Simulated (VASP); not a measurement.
**CaS (Oldhamite): thermal expansion**

Aim: the thermal expansion and heat capacity of CaS (Oldhamite) from phonons at several volumes. The start is a cell from a database of measured crystal structures.

Main program and level: VASP 6.6.1; PBEsol; plane waves and PAW (Ca_sv, S).

This is a report of a sequence of runs, with most program output left out.

The database entry behind the starting cell differs from later determinations by our own check (0.1 to 0.3 % short, probably kX units), so it need not match the best structure at ambient conditions.

### Step 1. Starting point

The structure is cubic, space group Fm-3m (No. 225). Conventional cell: a = 5.686 Å, b = 5.686 Å, c = 5.686 Å, α = 90.00°, β = 90.00°, γ = 90.00°. Nearest to Ca lie 6 S at 2.84 Å. Nearest to S lie 6 Ca at 2.84 Å. Farther neighbours and most contacts between anions are not listed.

Structure file:

```xyz
2
Lattice="0.0000 2.8430 2.8430 2.8430 0.0000 2.8430 2.8430 2.8430 0.0000" Properties=species:S:1:pos:R:3 pbc="T T T"
Ca    0.0000    0.0000    0.0000
S     2.8430    2.8430    2.8430
```

### Step 2. Relaxation

The series of volumes is laid round the static minimum, so the cell is relaxed first.

INCAR

```
SYSTEM = CaS
PREC = Accurate
ENCUT = 400
EDIFF = 1E-07
NELM = 100
ISMEAR = 0
SIGMA = 0.05
LREAL = .FALSE.
ALGO = Normal
GGA = PS
NBANDS = 14
LORBIT = 11
LWAVE = .FALSE.
LCHARG = .FALSE.
KPAR = 12
IBRION = 2
NSW = 50
ISIF = 3
EDIFFG = -0.003
```

POSCAR

```
CaS
1.0
    0.0000000000      2.8430000000      2.8430000000
    2.8430000000      0.0000000000      2.8430000000
    2.8430000000      2.8430000000      0.0000000000
Ca S
1 1
Direct
    0.0000000000      0.0000000000      0.0000000000
    0.5000000000      0.5000000000      0.5000000000
```

KPOINTS

```
Automatic mesh
0
Gamma
10 10 10
0 0 0
```

Potentials, in the order of the species: Ca_sv and S (PBE family, release 64).

Started as:

```
$ mpirun -np 12 vasp_std
```

Elapsed: 7.6 s, on 12 MPI ranks of Intel Xeon 6975P-C (Granite Rapids), shared host; peak memory 2.2 GiB; 80 s of CPU time.

The gap is read on the k-mesh alone, so it is an upper bound where the band edges lie off the mesh. The PAW data sets were made with PBE, which is usual practice but a small mismatch for other functionals. The run keeps the 48 symmetry operations of its start, so it cannot find a distortion of lower symmetry.

Step by step:

```csv
step,energy less that of the first step (eV),largest force (eV/Å),pressure (GPa),volume (Å³)
1,0.0000,0.0000,-1.44,45.96
2,-0.0049,0.0000,0.33,44.60
3,-0.0051,0.0000,0.00,44.84
```

```csv
"conventional cell, symmetrised",before,after,change
a (Å),5.686,5.639,-0.8 %
b (Å),5.686,5.639,-0.8 %
c (Å),5.686,5.639,-0.8 %
volume (Å³/atom),22.98,22.42,-2.4 %
```

Final coordinates:

```
Ca S
1.0
     0.00000    2.81970    2.81970
     2.81970    0.00000    2.81970
     2.81970    2.81970    0.00000
Ca S
1 1
Direct
  0.00000 0.00000 0.00000
  0.50000 0.50000 0.50000
```

This step gave:

- electronic steps: 34
- electrons: 16
- bands: 14
- irreducible k points: 47
- symmetry operations: 48
- free energy (TOTEN): -10.92 eV
- Fermi energy: 3.147 eV
- pressure: 0.002761 GPa
- metallic: no
- valence top at k: 0, 0, 0
- conduction bottom at k: 0.5, 0.5, 0
- least direct gap at k: 0.5, 0.5, 0
- gap on the k-mesh: 2.161 eV
- least direct gap on the k-mesh: 3.003 eV

### Step 3. Second relaxation

A second run rebuilds the plane-wave basis for the relaxed cell; where the first run showed a metal, it also takes Methfessel-Paxton smearing.

INCAR is that of step 2.

POSCAR

```
CaS
1.0
    0.0000000000      2.8197033113      2.8197033113
    2.8197033113      0.0000000000      2.8197033113
    2.8197033113      2.8197033113      0.0000000000
Ca S
1 1
Direct
    0.0000000000      0.0000000000      0.0000000000
    0.5000000000      0.5000000000      0.5000000000
```

KPOINTS is that of step 2.

Started as:

```
$ mpirun -np 12 vasp_std
```

It took 3.8 s on 12 MPI ranks; peak memory 2 GiB; 36 s of CPU time.

Little changed from the start: no atom moved by 0.005 Å and no cell edge by 0.1 %.

Numbers from this step:

```
electronic steps : 14
pressure         : 0.005187 GPa
```

### Step 4. Static energy at fixed volume, volume scale 1

Each volume needs its static energy, with shape and atoms relaxed at that volume.

Edit INCAR of step 3 so:

```diff
@@ -3,3 +3,3 @@
 ENCUT = 400
-EDIFF = 1E-07
+EDIFF = 1E-08
 NELM = 100
@@ -16,4 +16,4 @@
 IBRION = 2
-NSW = 50
-ISIF = 3
-EDIFFG = -0.003
+NSW = 30
+ISIF = 4
+EDIFFG = -0.002
```

POSCAR is that of step 3.

KPOINTS is that of step 3.

Started as:

```
$ mpirun -np 12 vasp_std
```

The job ended after 4 s (12 MPI ranks; peak memory 2 GiB; 40 s of CPU time).

Little changed from the start: no atom moved by 0.005 Å and no cell edge by 0.1 %.

Numbers from this step:

```yaml
electronic_steps: 16
pressure: 0.005772 GPa
```

### Step 5. Force constants in the supercell, volume scale 1

System of this step: CaS (Oldhamite). The cell holds 54 atoms: 27 Ca and 27 S. Its edges and angles: a = 11.963 Å, b = 11.963 Å, c = 11.963 Å, α = 60.0°, β = 60.0°, γ = 60.0°. It derives from CaS (Oldhamite), repeated 3×3×3.

Small displacements in a supercell give the force constants. They are interpolated to a mesh of wave vectors without the zone centre, which gives the lowest and highest frequency on that mesh and the vibrational free energy at this volume.

INCAR

```
SYSTEM = CaS
PREC = Accurate
ENCUT = 400
EDIFF = 1E-07
NELM = 100
ISMEAR = 0
SIGMA = 0.05
LREAL = Auto
ALGO = Normal
GGA = PS
LWAVE = .FALSE.
LCHARG = .FALSE.
KPAR = 4
IBRION = 6
NSW = 1
NFREE = 2
POTIM = 0.015
ISIF = 0
ADDGRID = .TRUE.
```

POSCAR

```
CaS
1.0
    0.0000000000      8.4591099339      8.4591099339
    8.4591099339      0.0000000000      8.4591099339
    8.4591099339      8.4591099339      0.0000000000
Ca S
27 27
Direct
    0.0000000000      0.0000000000      0.0000000000
    0.0000000000      0.0000000000      0.3333333333
    0.0000000000      0.0000000000      0.6666666667
    0.0000000000      0.3333333333      0.0000000000
    0.0000000000      0.3333333333      0.3333333333
    0.0000000000      0.3333333333      0.6666666667
    0.0000000000      0.6666666667      0.0000000000
    0.0000000000      0.6666666667      0.3333333333
    0.0000000000      0.6666666667      0.6666666667
    0.3333333333      0.0000000000      0.0000000000
    0.3333333333      0.0000000000      0.3333333333
    0.3333333333      0.0000000000      0.6666666667
    0.3333333333      0.3333333333      0.0000000000
    0.3333333333      0.3333333333      0.3333333333
    0.3333333333      0.3333333333      0.6666666667
    0.3333333333      0.6666666667      0.0000000000
    0.3333333333      0.6666666667      0.3333333333
    0.3333333333      0.6666666667      0.6666666667
    0.6666666667      0.0000000000      0.0000000000
    0.6666666667      0.0000000000      0.3333333333
    0.6666666667      0.0000000000      0.6666666667
    0.6666666667      0.3333333333      0.0000000000
    0.6666666667      0.3333333333      0.3333333333
    0.6666666667      0.3333333333      0.6666666667
    0.6666666667      0.6666666667      0.0000000000
    0.6666666667      0.6666666667      0.3333333333
    0.6666666667      0.6666666667      0.6666666667
    0.1666666667      0.1666666667      0.1666666667
    0.1666666667      0.1666666667      0.5000000000
    0.1666666667      0.1666666667      0.8333333333
    0.1666666667      0.5000000000      0.1666666667
    0.1666666667      0.5000000000      0.5000000000
    0.1666666667      0.5000000000      0.8333333333
    0.1666666667      0.8333333333      0.1666666667
    0.1666666667      0.8333333333      0.5000000000
    0.1666666667      0.8333333333      0.8333333333
    0.5000000000      0.1666666667      0.1666666667
    0.5000000000      0.1666666667      0.5000000000
    0.5000000000      0.1666666667      0.8333333333
    0.5000000000      0.5000000000      0.1666666667
    0.5000000000      0.5000000000      0.5000000000
    0.5000000000      0.5000000000      0.8333333333
    0.5000000000      0.8333333333      0.1666666667
    0.5000000000      0.8333333333      0.5000000000
    0.5000000000      0.8333333333      0.8333333333
    0.8333333333      0.1666666667      0.1666666667
    0.8333333333      0.1666666667      0.5000000000
    0.8333333333      0.1666666667      0.8333333333
    0.8333333333      0.5000000000      0.1666666667
    0.8333333333      0.5000000000      0.5000000000
    0.8333333333      0.5000000000      0.8333333333
    0.8333333333      0.8333333333      0.1666666667
    0.8333333333      0.8333333333      0.5000000000
    0.8333333333      0.8333333333      0.8333333333
```

KPOINTS

```
Automatic mesh
0
Gamma
2 2 2
0 0 0
```

Started as:

```
$ mpirun -np 12 vasp_std
```

Elapsed: 13 min, on 12 MPI ranks; peak memory 14 GiB.

The last energy, forces, stress and levels in OUTCAR belong to the last displaced cell, not to the cell of POSCAR.

This step gave:

```yaml
electrons: 432
bands: 261
irreducible_k_points: 3
lowest_frequency: 10.16 cm⁻¹
highest_frequency: 316.1 cm⁻¹
zero_point_energy: 36.95 meV/atom
free_energy_300: -4.548 meV/atom
```

The vibrational free energy by temperature:

```csv
temperature (K),vibrational free energy (meV/atom)
0,36.9
40,36.9
80,35.8
120,32.8
160,27.6
200,20.5
240,11.6
280,1.18
320,-10.6
360,-23.6
400,-37.6
440,-52.7
480,-68.6
520,-85.4
560,-103
600,-121
640,-140
680,-160
720,-180
760,-201
800,-222
840,-244
```

### Step 6. Static energy at fixed volume, volume scale 1.02

System of this step: CaS (Oldhamite). It takes space group Fm-3m (No. 225, cubic). Conventional cell: a = 5.677 Å, b = 5.677 Å, c = 5.677 Å, α = 90.00°, β = 90.00°, γ = 90.00°. Ca has 6 S at 2.84 Å nearest. S has 6 Ca at 2.84 Å nearest. Farther neighbours and most contacts between anions are not listed.

INCAR

```
SYSTEM = CaS
PREC = Accurate
ENCUT = 400
EDIFF = 1E-08
NELM = 100
ISMEAR = 0
SIGMA = 0.05
LREAL = .FALSE.
ALGO = Normal
GGA = PS
NBANDS = 14
LORBIT = 11
LWAVE = .FALSE.
LCHARG = .FALSE.
KPAR = 12
IBRION = 2
NSW = 30
ISIF = 4
EDIFFG = -0.002
```

POSCAR

```
CaS
1.0
    0.0000000000      2.8383773874      2.8383773874
    2.8383773874      0.0000000000      2.8383773874
    2.8383773874      2.8383773874      0.0000000000
Ca S
1 1
Direct
    0.0000000000      0.0000000000      0.0000000000
    0.5000000000      0.5000000000      0.5000000000
```

KPOINTS

```
Automatic mesh
0
Gamma
10 10 10
0 0 0
```

Started as:

```
$ mpirun -np 12 vasp_std
```

Wall time 2.8 s (12 MPI ranks); peak memory 2 GiB; 27 s of CPU time.

Little changed from the start: no atom moved by 0.005 Å and no cell edge by 0.1 %.

### Step 7. Force constants in the supercell, volume scale 1.02

System of this step: CaS (Oldhamite). The cell holds 54 atoms: 27 Ca and 27 S. Its edges and angles: a = 12.042 Å, b = 12.042 Å, c = 12.042 Å, α = 60.0°, β = 60.0°, γ = 60.0°. It derives from CaS (Oldhamite), repeated 3×3×3.

INCAR

```
SYSTEM = CaS
PREC = Accurate
ENCUT = 400
EDIFF = 1E-07
NELM = 100
ISMEAR = 0
SIGMA = 0.05
LREAL = Auto
ALGO = Normal
GGA = PS
LWAVE = .FALSE.
LCHARG = .FALSE.
KPAR = 4
IBRION = 6
NSW = 1
NFREE = 2
POTIM = 0.015
ISIF = 0
ADDGRID = .TRUE.
```

POSCAR

```
CaS
1.0
    0.0000000000      8.5151321622      8.5151321622
    8.5151321622      0.0000000000      8.5151321622
    8.5151321622      8.5151321622      0.0000000000
Ca S
27 27
Direct
    0.0000000000      0.0000000000      0.0000000000
    0.0000000000      0.0000000000      0.3333333333
    0.0000000000      0.0000000000      0.6666666667
    0.0000000000      0.3333333333      0.0000000000
    0.0000000000      0.3333333333      0.3333333333
    0.0000000000      0.3333333333      0.6666666667
    0.0000000000      0.6666666667      0.0000000000
    0.0000000000      0.6666666667      0.3333333333
    0.0000000000      0.6666666667      0.6666666667
    0.3333333333      0.0000000000      0.0000000000
    0.3333333333      0.0000000000      0.3333333333
    0.3333333333      0.0000000000      0.6666666667
    0.3333333333      0.3333333333      0.0000000000
    0.3333333333      0.3333333333      0.3333333333
    0.3333333333      0.3333333333      0.6666666667
    0.3333333333      0.6666666667      0.0000000000
    0.3333333333      0.6666666667      0.3333333333
    0.3333333333      0.6666666667      0.6666666667
    0.6666666667      0.0000000000      0.0000000000
    0.6666666667      0.0000000000      0.3333333333
    0.6666666667      0.0000000000      0.6666666667
    0.6666666667      0.3333333333      0.0000000000
    0.6666666667      0.3333333333      0.3333333333
    0.6666666667      0.3333333333      0.6666666667
    0.6666666667      0.6666666667      0.0000000000
    0.6666666667      0.6666666667      0.3333333333
    0.6666666667      0.6666666667      0.6666666667
    0.1666666667      0.1666666667      0.1666666667
    0.1666666667      0.1666666667      0.5000000000
    0.1666666667      0.1666666667      0.8333333333
    0.1666666667      0.5000000000      0.1666666667
    0.1666666667      0.5000000000      0.5000000000
    0.1666666667      0.5000000000      0.8333333333
    0.1666666667      0.8333333333      0.1666666667
    0.1666666667      0.8333333333      0.5000000000
    0.1666666667      0.8333333333      0.8333333333
    0.5000000000      0.1666666667      0.1666666667
    0.5000000000      0.1666666667      0.5000000000
    0.5000000000      0.1666666667      0.8333333333
    0.5000000000      0.5000000000      0.1666666667
    0.5000000000      0.5000000000      0.5000000000
    0.5000000000      0.5000000000      0.8333333333
    0.5000000000      0.8333333333      0.1666666667
    0.5000000000      0.8333333333      0.5000000000
    0.5000000000      0.8333333333      0.8333333333
    0.8333333333      0.1666666667      0.1666666667
    0.8333333333      0.1666666667      0.5000000000
    0.8333333333      0.1666666667      0.8333333333
    0.8333333333      0.5000000000      0.1666666667
    0.8333333333      0.5000000000      0.5000000000
    0.8333333333      0.5000000000      0.8333333333
    0.8333333333      0.8333333333      0.1666666667
    0.8333333333      0.8333333333      0.5000000000
    0.8333333333      0.8333333333      0.8333333333
```

KPOINTS

```
Automatic mesh
0
Gamma
2 2 2
0 0 0
```

Started as:

```
$ mpirun -np 12 vasp_std
```

Run time: 12 min. Hardware: 12 MPI ranks; peak memory 14 GiB.

Table of vibrational free energy by temperature:

```csv
temperature (K),vibrational free energy (meV/atom)
0,35.8
40,35.7
80,34.6
120,31.4
160,26.0
200,18.6
240,9.38
280,-1.33
320,-13.4
360,-26.7
400,-41.1
440,-56.4
480,-72.7
520,-89.8
560,-108
600,-126
640,-146
680,-166
720,-186
760,-207
800,-229
840,-251
```

### Step 8. Static energy at fixed volume, volume scale 1.04

System of this step: CaS (Oldhamite). Symmetry: Fm-3m, No. 225, cubic system. The conventional cell has a = 5.714 Å, b = 5.714 Å, c = 5.714 Å, α = 90.00°, β = 90.00°, γ = 90.00°. Ca has 6 S at 2.86 Å nearest. S has 6 Ca at 2.86 Å nearest. Farther neighbours and most contacts between anions are not listed.

INCAR

```
SYSTEM = CaS
PREC = Accurate
ENCUT = 400
EDIFF = 1E-08
NELM = 100
ISMEAR = 0
SIGMA = 0.05
LREAL = .FALSE.
ALGO = Normal
GGA = PS
NBANDS = 14
LORBIT = 11
LWAVE = .FALSE.
LCHARG = .FALSE.
KPAR = 12
IBRION = 2
NSW = 30
ISIF = 4
EDIFFG = -0.002
```

POSCAR

```
CaS
1.0
    0.0000000000      2.8568089258      2.8568089258
    2.8568089258      0.0000000000      2.8568089258
    2.8568089258      2.8568089258      0.0000000000
Ca S
1 1
Direct
    0.0000000000      0.0000000000      0.0000000000
    0.5000000000      0.5000000000      0.5000000000
```

KPOINTS

```
Automatic mesh
0
Gamma
10 10 10
0 0 0
```

Started as:

```
$ mpirun -np 12 vasp_std
```

The job ended after 2.6 s (12 MPI ranks; peak memory 2 GiB).

Little changed from the start: no atom moved by 0.005 Å and no cell edge by 0.1 %.

### Step 9. Force constants in the supercell, volume scale 1.04

System of this step: CaS (Oldhamite). The cell holds 54 atoms: 27 Ca and 27 S. Its edges and angles: a = 12.120 Å, b = 12.120 Å, c = 12.120 Å, α = 60.0°, β = 60.0°, γ = 60.0°. It derives from CaS (Oldhamite), repeated 3×3×3.

INCAR

```
SYSTEM = CaS
PREC = Accurate
ENCUT = 400
EDIFF = 1E-07
NELM = 100
ISMEAR = 0
SIGMA = 0.05
LREAL = Auto
ALGO = Normal
GGA = PS
LWAVE = .FALSE.
LCHARG = .FALSE.
KPAR = 4
IBRION = 6
NSW = 1
NFREE = 2
POTIM = 0.015
ISIF = 0
ADDGRID = .TRUE.
```

POSCAR

```
CaS
1.0
    0.0000000000      8.5704267774      8.5704267774
    8.5704267774      0.0000000000      8.5704267774
    8.5704267774      8.5704267774      0.0000000000
Ca S
27 27
Direct
    0.0000000000      0.0000000000      0.0000000000
    0.0000000000      0.0000000000      0.3333333333
    0.0000000000      0.0000000000      0.6666666667
    0.0000000000      0.3333333333      0.0000000000
    0.0000000000      0.3333333333      0.3333333333
    0.0000000000      0.3333333333      0.6666666667
    0.0000000000      0.6666666667      0.0000000000
    0.0000000000      0.6666666667      0.3333333333
    0.0000000000      0.6666666667      0.6666666667
    0.3333333333      0.0000000000      0.0000000000
    0.3333333333      0.0000000000      0.3333333333
    0.3333333333      0.0000000000      0.6666666667
    0.3333333333      0.3333333333      0.0000000000
    0.3333333333      0.3333333333      0.3333333333
    0.3333333333      0.3333333333      0.6666666667
    0.3333333333      0.6666666667      0.0000000000
    0.3333333333      0.6666666667      0.3333333333
    0.3333333333      0.6666666667      0.6666666667
    0.6666666667      0.0000000000      0.0000000000
    0.6666666667      0.0000000000      0.3333333333
    0.6666666667      0.0000000000      0.6666666667
    0.6666666667      0.3333333333      0.0000000000
    0.6666666667      0.3333333333      0.3333333333
    0.6666666667      0.3333333333      0.6666666667
    0.6666666667      0.6666666667      0.0000000000
    0.6666666667      0.6666666667      0.3333333333
    0.6666666667      0.6666666667      0.6666666667
    0.1666666667      0.1666666667      0.1666666667
    0.1666666667      0.1666666667      0.5000000000
    0.1666666667      0.1666666667      0.8333333333
    0.1666666667      0.5000000000      0.1666666667
    0.1666666667      0.5000000000      0.5000000000
    0.1666666667      0.5000000000      0.8333333333
    0.1666666667      0.8333333333      0.1666666667
    0.1666666667      0.8333333333      0.5000000000
    0.1666666667      0.8333333333      0.8333333333
    0.5000000000      0.1666666667      0.1666666667
    0.5000000000      0.1666666667      0.5000000000
    0.5000000000      0.1666666667      0.8333333333
    0.5000000000      0.5000000000      0.1666666667
    0.5000000000      0.5000000000      0.5000000000
    0.5000000000      0.5000000000      0.8333333333
    0.5000000000      0.8333333333      0.1666666667
    0.5000000000      0.8333333333      0.5000000000
    0.5000000000      0.8333333333      0.8333333333
    0.8333333333      0.1666666667      0.1666666667
    0.8333333333      0.1666666667      0.5000000000
    0.8333333333      0.1666666667      0.8333333333
    0.8333333333      0.5000000000      0.1666666667
    0.8333333333      0.5000000000      0.5000000000
    0.8333333333      0.5000000000      0.8333333333
    0.8333333333      0.8333333333      0.1666666667
    0.8333333333      0.8333333333      0.5000000000
    0.8333333333      0.8333333333      0.8333333333
```

KPOINTS

```
Automatic mesh
0
Gamma
2 2 2
0 0 0
```

Started as:

```
$ mpirun -np 12 vasp_std
```

It took 11 min on 12 MPI ranks; peak memory 14 GiB; 2.2 h of CPU time.

Table of vibrational free energy by temperature:

```csv
temperature (K),vibrational free energy (meV/atom)
0,34.6
40,34.5
80,33.3
120,29.9
160,24.3
200,16.6
240,7.10
280,-3.92
320,-16.3
360,-29.9
400,-44.6
440,-60.3
480,-76.9
520,-94.4
560,-113
600,-132
640,-151
680,-171
720,-192
760,-214
800,-236
840,-258
```

### Step 10. Static energy at fixed volume, volume scale 0.98

System of this step: CaS (Oldhamite). The structure is cubic, space group Fm-3m (No. 225). The conventional cell has a = 5.602 Å, b = 5.602 Å, c = 5.602 Å, α = 90.00°, β = 90.00°, γ = 90.00°. Nearest to Ca lie 6 S at 2.80 Å. S has 6 Ca at 2.80 Å nearest. Farther neighbours and most contacts between anions are not listed.

INCAR

```
SYSTEM = CaS
PREC = Accurate
ENCUT = 400
EDIFF = 1E-08
NELM = 100
ISMEAR = 0
SIGMA = 0.05
LREAL = .FALSE.
ALGO = Normal
GGA = PS
NBANDS = 14
LORBIT = 11
LWAVE = .FALSE.
LCHARG = .FALSE.
KPAR = 12
IBRION = 2
NSW = 30
ISIF = 4
EDIFFG = -0.002
```

POSCAR

```
CaS
1.0
    0.0000000000      2.8007785578      2.8007785578
    2.8007785578      0.0000000000      2.8007785578
    2.8007785578      2.8007785578      0.0000000000
Ca S
1 1
Direct
    0.0000000000      0.0000000000      0.0000000000
    0.5000000000      0.5000000000      0.5000000000
```

KPOINTS

```
Automatic mesh
0
Gamma
10 10 10
0 0 0
```

Started as:

```
$ mpirun -np 12 vasp_std
```

Wall time 3 s (12 MPI ranks); peak memory 2 GiB; 28 s of CPU time.

Little changed from the start: no atom moved by 0.005 Å and no cell edge by 0.1 %.

[end of part 1 of 2]

[Lines on the potential files, build, host, timing and source positions are cut from VASP's logs without a mark.]

[Logs are printed without paths, hosts, clocks, repeated set-up lines and the standing remarks that a program may print on its own settings, such as how far it seeks lower states.]

[Hosts, paths, dates, database ids (printed as entryN), source tags and the programs' standing remarks are cut or masked in the printed files.]

[In band tables of VASP the shares of atoms and orbitals are scaled to a sum of 1 inside the atoms' spheres.]
